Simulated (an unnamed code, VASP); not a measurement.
# Cross-check of Te2Mo between VASP and the unnamed code, part 2 of 2

Aim: how closely do two programs agree when they are given the same cell, functional and k mesh? The cell is taken from a series of runs on this material, whose earlier steps may have relaxed, scaled, displaced or heated it; both programs get it as it stands.

VASP 6.6.1 and the unnamed code.

So far: The starting structure; VASP: zone-centre phonons, PBE with D3(BJ).

In doubt: the program warns that the response may not be converged on this k-mesh, which bears on the force constants and all frequencies.

### Step 3. The unnamed code: zone-centre phonons, PBE with D3(BJ)

Level of this step: the unnamed code beside VASP: Kohn-Sham DFT, plane waves, PBE with D3(BJ) (unnamed code).

The unnamed code runs on its PAW soft_1 files.

The same cell, functional and mesh now go to the unnamed code, which takes its cutoff from its data sets.

File input.yaml:

```yaml
crystal:
  lattice:
    - [3.4887500894, 0.0, 0.0]
    - [-1.7443750447, 3.0213462048, 0.0]
    - [0.0, 0.0, 13.6255784584]
  atoms:
    - { symbol: Mo, position: [0.3333333333, 0.6666666667, 0.25] }
    - { symbol: Mo, position: [0.6666666667, 0.3333333333, 0.75] }
    - { symbol: Te, position: [0.3333333333, 0.6666666667, 0.6165665178] }
    - { symbol: Te, position: [0.6666666667, 0.3333333333, 0.1165665178] }
    - { symbol: Te, position: [0.3333333333, 0.6666666667, 0.8834334822] }
    - { symbol: Te, position: [0.6666666667, 0.3333333333, 0.3834334822] }
kpoints:
  mp_grid: { grid: [9, 9, 2] }
hamiltonian:
  xc: pbe
  dispersion: d3bj
  pseudopotentials: { kind: paw, paw: { folder: soft_1 } }
scf:
  occupations: { method: fixed }
output:
  eigenvalues: true
phonons:
  method: dfpt
  dielectric: true
  rigid_motions: translations
```

The run is started by

```console
> dft run input.yaml --threads 4 --pin off --max-ram 16384MiB --backend cpu --events-out ev --progress --plain --runs-dir out
```

Numbers of over 12 decimals in the logs are rounded to 6 here.

Log:

```text
Engine: dft, aarch64-unknown-linux-gnu
Pseudopotentials: kind: paw
Pseudopotential: Mo, paw, valence charge 14, recommended cutoff 420 eV (normal), soft_1/Mo.paw
Pseudopotential: Te, paw, valence charge 16, recommended cutoff 420 eV (normal), soft_1/Te.paw
Functional definition: PBE
  parameter kappa = 0.804
  parameter beta = 0.066725
  exchange = pbe_x(kappa = kappa, mu = beta*pi^2/3)
  correlation = pbe_c(beta = beta)
Crystal: 6 atoms, lattice volume = 143.623 Å³
Basis set: ecut = 420 eV, 2787 PW (Γ), exchange–correlation on 48×48×192 points (8 copies of the dense FFT grid, shifted against one another)
Bands: 56, of which v1, the nominal top of the filled ones, is band 46 counted from 1 (45 counted from 0)
Symmetry: 24 space group operations
k-points: 50 of 162 (irreducible under 2 space group operations, time reversal used)
Non-local potential: Mo, projectors of the file, l = 0: 3, l = 1: 2, l = 2: 2, l = 3: 1
Non-local potential: Te, projectors of the file, l = 0: 2, l = 1: 2, l = 2: 2, l = 3: 1
PAW form: soft (Blöchl's): semilocal exchange-correlation on the pseudo side does not see the compensation charge
PAW one-centre angular grid: Mo, 590 points (default); XC on 64 Gauss nodes
PAW one-centre angular grid: Te, 590 points (default); XC on 64 Gauss nodes
Initial density: superposition of atomic densities (chi_scale 0.1, normalization cell, long waves kept (reshape's long-wave potential 0.01 eV rms))
Initial wavefunctions: pseudopotential atomic-orbital guess
Functional: x = pbe(κ = 0.804, μ = 0.219515), c = pbe(β = 0.066725)
SCF iter   1: F=—  HF=-37838.490545 eV  |F-HF|=—  |Δ(HF+E_count)|=         —  Δρ=5.50e-2  dr2=6.14e0  ethr=3.10e-3  ⟨swp⟩=5.0  Hψ=9049  notcnv=0  defer=343
preconditioner: auto → Resta (q_TF=auto, 2.533 Å⁻¹)  ε∞=6.5  [insulator: Δε(μ)=0.623 eV  Ē_g=7.914 eV  n_scr=52 (ndim 8)  ℏωp=18.6 eV  f_vac=0.001  ε∞_Penn≈6.5]
SCF iter   2: F=—  HF=-37837.429474 eV  |F-HF|=—  |Δ(HF+E_count)|=    1.06e0  Δρ=2.10e-2  dr2=2.36e0  ethr=3.10e-3  ⟨swp⟩=3.0  Hψ=4934  notcnv=0  defer=362
SCF iter   3: F=—  HF=-37837.180924 eV  |F-HF|=—  |Δ(HF+E_count)|=   2.49e-1  Δρ=1.41e-2  dr2=4.10e-1  ethr=2.57e-3  ⟨swp⟩=2.0  Hψ=3006  notcnv=0  defer=347
SCF iter   4: F=—  HF=-37837.087825 eV  |F-HF|=—  |Δ(HF+E_count)|=   9.31e-2  Δρ=2.01e-3  dr2=7.28e-3  ethr=4.46e-4  ⟨swp⟩=2.2  Hψ=3776  notcnv=0  defer=375
SCF iter   5: F=—  HF=-37837.088788 eV  |F-HF|=—  |Δ(HF+E_count)|=   9.64e-4  Δρ=6.74e-4  dr2=1.07e-3  ethr=7.91e-6  ⟨swp⟩=2.1  Hψ=4025  notcnv=0  defer=395
SCF iter   6: F=—  HF=-37837.088974 eV  |F-HF|=—  |Δ(HF+E_count)|=   1.85e-4  Δρ=2.15e-4  dr2=1.19e-4  ethr=1.16e-6  ⟨swp⟩=2.0  Hψ=3677  notcnv=0  defer=397
SCF iter   7: F=—  HF=-37837.089014 eV  |F-HF|=—  |Δ(HF+E_count)|=   4.05e-5  Δρ=5.38e-5  dr2=4.61e-6  ethr=1.30e-7  ⟨swp⟩=2.0  Hψ=3402  notcnv=0  defer=272
SCF iter   8: F=—  HF=-37837.089018 eV  |F-HF|=—  |Δ(HF+E_count)|=   4.09e-6  Δρ=1.60e-5  dr2=4.56e-7  ethr=5.01e-9  ⟨swp⟩=2.7  Hψ=4772  notcnv=0  defer=124
SCF iter   9: F=—  HF=-37837.089019 eV  |F-HF|=—  |Δ(HF+E_count)|=   2.51e-7  Δρ=4.59e-6  dr2=2.34e-8  ethr=4.95e-10  ⟨swp⟩=2.0  Hψ=4860  notcnv=0  defer=124
SCF iter  10: F=—  HF=-37837.089019 eV  |F-HF|=—  |Δ(HF+E_count)|=   9.77e-9  Δρ=1.15e-6  dr2=2.32e-9  ethr=2.54e-11  ⟨swp⟩=2.0  Hψ=4875  notcnv=0  defer=124
SCF iter  11: F=-37837.089019 eV  HF=-37837.089019 eV  |F-HF|=2.91e-11  |Δ(HF+E_count)|=   1.34e-9  Δρ=2.23e-7  dr2=7.67e-11  ethr=1.00e-12  ⟨swp⟩=13.5  Hψ=19997  notcnv=0
SCF 1 converged in 11 iterations: F = -37837.089019 eV  dr2 = 7.67e-11
  greatest PAW one-centre occupation: 0.999 electrons in one spin orbital (limit 2), on the Mo atom at site 1 (counted from 0), in its partial waves of l = 0
NSCF: frozen V_eff on 4 k-points
DFPT response loops at Γ: preconditioner auto → Resta (q_TF=auto, 2.533 Å⁻¹)  ε∞=9.6 (no band partly filled); β = 1.00, the filter's whole step (`scf.mixing.beta` (0.50) is not read by the response loops at its default; to damp them type it under 1.00, their step now; it binds the ground state too); Broyden in place of MSR1
── the response to a field inside a basis, on 14×14×4 k-points: an SCF that follows is theirs, and a resumed run solves both again ──
Bands: 47, of which v1, the nominal top of the filled ones, is band 46 counted from 1 (45 counted from 0)
k-points: 112 of 784 (irreducible under 8 space group operations)
Initial density: handed on by an earlier stage of this run
Initial wavefunctions: pseudopotential atomic-orbital guess (no wavefunctions were taken with the density)
Eigensolver: Dense (112 Hₖ)
SCF iter   1: F=—  HF=-37836.685436 eV  |F-HF|=—  |Δ(HF+E_count)|=         —  Δρ=4.37e-4  dr2=1.57e-4  ethr=1.00e-1
preconditioner: auto → Resta (q_TF=auto, 2.533 Å⁻¹)  ε∞=11.1  [insulator: Δε(μ)=0.605 eV  Ē_g=5.861 eV  n_scr=52 (ndim 8)  ℏωp=18.6 eV  f_vac=0.008  ε∞_Penn≈11.1]
SCF iter   2: F=—  HF=-37836.685471 eV  |F-HF|=—  |Δ(HF+E_count)|=   3.48e-5  Δρ=2.54e-4  dr2=6.65e-5  ethr=1.71e-7
SCF iter   3: F=—  HF=-37836.685493 eV  |F-HF|=—  |Δ(HF+E_count)|=   2.22e-5  Δρ=6.88e-5  dr2=9.03e-6  ethr=7.23e-8
SCF iter   4: F=—  HF=-37836.685494 eV  |F-HF|=—  |Δ(HF+E_count)|=   8.01e-7  Δρ=4.52e-5  dr2=9.59e-6  ethr=9.81e-9
SCF iter   5: F=—  HF=-37836.685493 eV  |F-HF|=—  |Δ(HF+E_count)|=   9.72e-7  Δρ=9.82e-6  dr2=1.71e-7  ethr=9.81e-9
SCF iter   6: F=-37836.685493 eV  HF=-37836.685493 eV  |F-HF|=2.28e-9  |Δ(HF+E_count)|=   1.23e-7  Δρ=2.57e-6  dr2=2.01e-8  ethr=1.86e-10
SCF 1 converged in 6 iterations: F = -37836.685493 eV  dr2 = 2.01e-8
DFPT response loops at Γ: preconditioner auto → Resta (q_TF=auto, 2.533 Å⁻¹)  ε∞=9.9 (no band partly filled); β = 1.00, the filter's whole step (`scf.mixing.beta` (0.50) is not read by the response loops at its default; to damp them type it under 1.00, their step now; it binds the ground state too); Broyden in place of MSR1
WARN: field response: ε∞ stands inside a basis, on 14×14×4 points; the force constants stand on the 9×9×2 k-mesh, whose period is 11.70 times the interband length at k = (0.1111, 0.2222, 0.0000), direct gap 1.473 eV, under 14: take them and everything formed from them as unconverged, and compare with a denser kpoints.mp_grid
SCF converged after 11 iterations
Free energy (F): -37837.089019 eV
Harris-Foulkes:  -37837.089019 eV  (|F-HF|=2.91e-11)
Internal energy: -37837.089019 eV  (E = F + TS)
E sigma→0 (E₀):  -37837.089019 eV
Fermi energy:    13.270734 eV
--- Per-component energies (eV) ---
  E_band       = -1079.112132
  E_kinetic    = 1538.705488
  E_local      = -8276.597490  (includes V_loc(G=0)·N_el)
  E_nonlocal   = 565.229661
  E_hartree    = 3925.761178
  E_xc         = -843.756564
  E_vxc        = -849.373158  (∫ρ·V_xc dr)
  E_paw        = -25112.249594  (= ΣΔE_a)
  E_vpaw       = -1908.599782  (= ΣTr[D̂ρ^β])
  E_aug_tail   = 0.000464  (compensation charges beyond the density's cutoff)
  E_ewald      = -9630.824302
  E_disp       = -3.357861  (pairwise vdW)
  E_smearing   = -0.000000  (= −TS)
  E_closure    = 0.000000  (closes the sum)
  Σ components = -37837.089019   (vs F -37837.089019, Δ=0.00e0)
--- Band table (eV; the first three rows and the last of 50) ---
  k-point 0: bands = [... 42 lower, 12.2591, 12.2591, 13.1289, 13.2707, 16.1410, 16.1410, 16.3272, 16.3272, ... 6 higher]
  k-point 1: bands = [... 42 lower, 12.2331, 12.2331, 13.2337, 13.2337, 16.1809, 16.1809, 16.1809, 16.1809, ... 6 higher]
  k-point 2: bands = [... 42 lower, 12.1019, 12.1828, 13.0517, 13.2546, 15.6304, 15.6439, 15.7212, 15.8012, ... 6 higher]
  k-point 49: bands = [... 42 lower, 11.6762, 11.6762, 12.6306, 12.6306, 14.2826, 14.2826, 14.8768, 14.8768, ... 6 higher]
--- Phonons (Γ-DFPT): 4 representative perturbations + reference, on 50 of 162 k-points (Σ response iterations 14) ---
  k mesh reduced under 2 symmetry operations, with k and −k counted as one. Each operation leaves every solved perturbation unchanged. A smaller set is not considered because the run solves the response to a homogeneous field
  ASR residual: 4.868e-5 → 0.000e0 eV/Å²; symmetrization residual: 4.770e-5 eV/Å²
  pairwise dispersion correction: d3bj (s6 = 1.0, s8 = 0.7875, a1 = 0.4289, a2_bohr = 4.4407), with the weights of each atom's references fixed at the reference crystal's, and the forces and stress that the weights' published response gives there kept as a pressure on the atom's counted neighbours (hamiltonian.dispersion)
  ASR residual per site (eV/Å²): 4.87e-5 4.87e-5 1.66e-5 1.66e-5 1.66e-5 1.66e-5
  Γ frequencies (cm⁻¹): 0.00 0.00 0.00 32.63 32.63 48.70 116.65 116.65 119.80 119.80 170.59 178.09 234.72 234.72 234.78 234.78 284.32 291.05
  ε∞ (high-frequency dielectric tensor):
       20.760912     0.000000     0.000000
        0.000000    20.760912     0.000000
        0.000000     0.000000    13.357394
  ε⁰ (static dielectric tensor: ions relaxed, cell fixed):
       22.633125     0.000000     0.000000
        0.000000    22.633125    -0.000000
        0.000000    -0.000000    13.798597
  ε⁰ − ε∞ (ionic part):
        1.872213     0.000000     0.000000
        0.000000     1.872213    -0.000000
        0.000000    -0.000000     0.441203
  softest optical mode at Γ: 32.63 cm⁻¹; the repairs (sum rule, projections) moved no ω² at Γ by more than (1.60 cm⁻¹)²
  Born effective charges Z* (e; rows j = field, columns β = displacement):
    site 0:
        -3.23990    0.00000   -0.00000
         0.00000   -3.23990    0.00000
         0.00000    0.00000   -1.90514
    site 1:
        -3.23990    0.00000   -0.00000
         0.00000   -3.23990    0.00000
         0.00000    0.00000   -1.90514
    site 2:
         1.61995    0.00000    0.00000
        -0.00000    1.61995    0.00000
        -0.00000    0.00000    0.95257
    site 3:
         1.61995    0.00000    0.00000
        -0.00000    1.61995   -0.00000
         0.00000   -0.00000    0.95257
    site 4:
         1.61995    0.00000   -0.00000
         0.00000    1.61995   -0.00000
        -0.00000   -0.00000    0.95257
    site 5:
[...]
Z* charge neutrality: 6.372e-3 e pre-enforcement
  solved inside a basis spanned on kpoints, on 14×14×4 k-points, its susceptibility summed on 16×16×4: ε∞ is read to err by 1.0e-1, Z* by 3.2e-2 e (field_mesh: kpoints solves on kpoints); Z* is corrected for what the basis lacks
  optical modes at Γ without the LO–TO term, one row a degenerate level:
      ω (cm⁻¹)  modes    IR ((D/Å)²/amu)
[...]
optical modes at Γ + LO–TO along q̂ = [1.0000, 0.0000, 0.0000]:
      ω (cm⁻¹)  modes    IR ((D/Å)²/amu)
[...]
optical modes at Γ + LO–TO along q̂ = [0.0000, 1.0000, 0.0000]:
      ω (cm⁻¹)  modes    IR ((D/Å)²/amu)
[...]
optical modes at Γ + LO–TO along q̂ = [0.0000, 0.0000, 1.0000]:
      ω (cm⁻¹)  modes    IR ((D/Å)²/amu)
[...]
116.65      2             0.0000
        119.80      2             0.0000
        170.59      1             0.0000
        178.09      1             0.0000
        234.72      2            13.8916
        234.78      2             0.0000
        288.97      1             2.4017
        291.05      1             0.0000
```

Wall time 2.9 min (4 threads of Arm Neoverse V1, shared host); peak memory 2 GiB.

### Step 4. Side by side

Known differences besides the potentials themselves: fixed occupations in the unnamed code, narrow Gaussian smearing in VASP; the data sets hold 92 valence electrons in the unnamed code (on its PAW soft_1 files) and 52 in VASP; the cutoff is 420 eV in the unnamed code and 500 eV in VASP; the unnamed code takes the dispersion share of the force constants at frozen C6 weights, VASP differentiates the full forces; VASP uses finite displacements, the unnamed code perturbation theory. Total energies have different zeros and are not compared.

Both answers:

```csv
quantity,unnamed code,VASP,difference
optical mode 1 to 2 (cm⁻¹),32.6,32.7,-0.1
optical mode 3 (cm⁻¹),48.7,48.5,+0.2
optical mode 4 to 5 (cm⁻¹),116.7,116.5,+0.10 %
optical mode 6 to 7 (cm⁻¹),119.8,119.7,+0.08 %
optical mode 8 (cm⁻¹),170.6,171.0,-0.22 %
optical mode 9 (cm⁻¹),178.1,178.4,-0.19 %
optical mode 10 to 13 (cm⁻¹),234.7,234.6,+0.07 %
optical mode 14 (cm⁻¹),284.3,284.6,-0.09 %
optical mode 15 (cm⁻¹),291.1,291.5,-0.17 %
```

Modes are paired by rising frequency, not by their patterns, so a pair may set unlike modes beside each other; they are those without the splitting of longitudinal modes.

### Step 5. Outcome

```yaml
r_m_s_difference_of_the_optical_zone_centre_modes_each_program_s_sorted_by_frequency_zone_centre_phonons_pbe_with_d3_bj: 0.23 cm⁻¹
```

In words: The r.m.s. difference of the optical zone-centre modes, each program's sorted by frequency is 0.23 cm⁻¹ (zone-centre phonons, PBE with D3(BJ)). The data sets hold unlike numbers of valence electrons (92 in the unnamed code and 52 in VASP), so part of the differences may come from the potentials. How closely two codes agree says nothing of how well the functional describes the real material.

[Lines on the potential files, build, host, timing and source positions are cut from VASP's logs without a mark.]

[Logs are printed without paths, hosts, clocks, repeated set-up lines and the standing remarks that a program may print on its own settings, such as how far it seeks lower states.]

[Hosts, paths, dates, database ids (printed as entryN), source tags and the programs' standing remarks are cut or masked in the printed files.]

[VASP runs that did not converge can be left out without a line of their own.]
